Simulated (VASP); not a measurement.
Set up this calculation in VASP 6.6.1, as the native input.

```yaml
Task: single point
Functional: r2SCAN
Potentials_or_basis: VASP PAW PBE potentials, release 64 (Gd, Cu)
Cutoff: 520 eV
k_mesh: 10 × 10 × 10
Occupations: methfessel-paxton, width 0.025 eV
Spin: collinear spin, ferromagnetic start
Starting_moments: "[4.9, 0.0] μB"
Dipole_correction: no
Further_INCAR_settings: ALGO = Normal; EDIFF = 1e-07; NBANDS = 26
```

The system is GdCu.

```xyz
2
Lattice="3.5020 0.0000 0.0000 0.0000 3.5020 0.0000 0.0000 0.0000 3.5020" Properties=species:S:1:pos:R:3 pbc="T T T"
Gd    1.7510    1.7510    1.7510
Cu    0.0000    0.0000    0.0000
```

These files were run (other wordings do the same):

POSCAR

```
GdCu
1.0
    3.5020000000      0.0000000000      0.0000000000
    0.0000000000      3.5020000000      0.0000000000
    0.0000000000      0.0000000000      3.5020000000
Gd Cu
1 1
Direct
    0.5000000000      0.5000000000      0.5000000000
    0.0000000000      0.0000000000      0.0000000000
```

INCAR.step1

```
SYSTEM = GdCu
PREC     = Accurate       ! precision mode
ENCUT    = 520            ! plane-wave cutoff, eV
ISMEAR   = 1              ! smearing method
SIGMA    = 0.025          ! smearing width, eV
LREAL    = .False.        ! projectors in reciprocal space
LASPH    = .True.         ! aspherical terms in the spheres
NELM     = 150            ! most SCF steps
ISPIN    = 2              ! spin polarisation
MAGMOM   = 4.9 0          ! initial moments
LMAXMIX  = 6              ! l up to which the mixer works
NBANDS   = 26             ! bands
GGA      = PE             ! functional
ALGO     = Normal         ! electronic algorithm
EDIFF    = 1E-4           ! SCF threshold, eV
LWAVE    = .True.         ! write WAVECAR
LCHARG   = .False.        ! write CHGCAR
```

INCAR.step2

```
SYSTEM = GdCu
PREC     = Accurate       ! precision mode
ENCUT    = 520            ! plane-wave cutoff, eV
EDIFF    = 1E-7           ! SCF threshold, eV
ISMEAR   = 1              ! smearing method
SIGMA    = 0.025          ! smearing width, eV
LREAL    = .False.        ! projectors in reciprocal space
LASPH    = .True.         ! aspherical terms in the spheres
NELM     = 150            ! most SCF steps
ALGO     = Normal         ! electronic algorithm
ISIF     = 2              ! what is computed and relaxed
LWAVE    = .False.        ! write WAVECAR
LCHARG   = .False.        ! write CHGCAR
ISPIN    = 2              ! spin polarisation
MAGMOM   = 4.9 0          ! initial moments
LORBIT   = 11             ! projections on sites
LMAXMIX  = 6              ! l up to which the mixer works
METAGGA  = R2SCAN         ! meta-GGA
LMIXTAU  = .True.       
NBANDS   = 26             ! bands
ISTART   = 1
```

KPOINTS

```
regular mesh
0
Gamma
  10 10 10
  0 0 0
```

Potentials or basis: VASP PAW PBE potentials, release 64 (Gd, Cu).

Command:

```console
$ cat potpaw_PBE.64/Gd/POTCAR potpaw_PBE.64/Cu/POTCAR > POTCAR
$ cp INCAR.step1 INCAR
$ mpirun -np 1 vasp_std > vasp.out
$ cp INCAR.step2 INCAR
$ mpirun -np 1 vasp_std > vasp.out
```

Results of the run:

```json
{"Pressure": "-0.9 GPa", "Net moment": "7.28 μB per cell", "Site moments": "Gd +6.86; Cu -0.01 μB", "Valence electrons inside the program's atomic spheres": "Gd 15.20; Cu 9.99"}
```

Caveat: the PAW data sets were made with another functional, which shifts forces and pressure a little.

Run time: 4.2 min on 1 thread of Intel(R) Xeon(R) 6975P-C (Granite Rapids), on a shared host, peak memory 0.27 GiB.
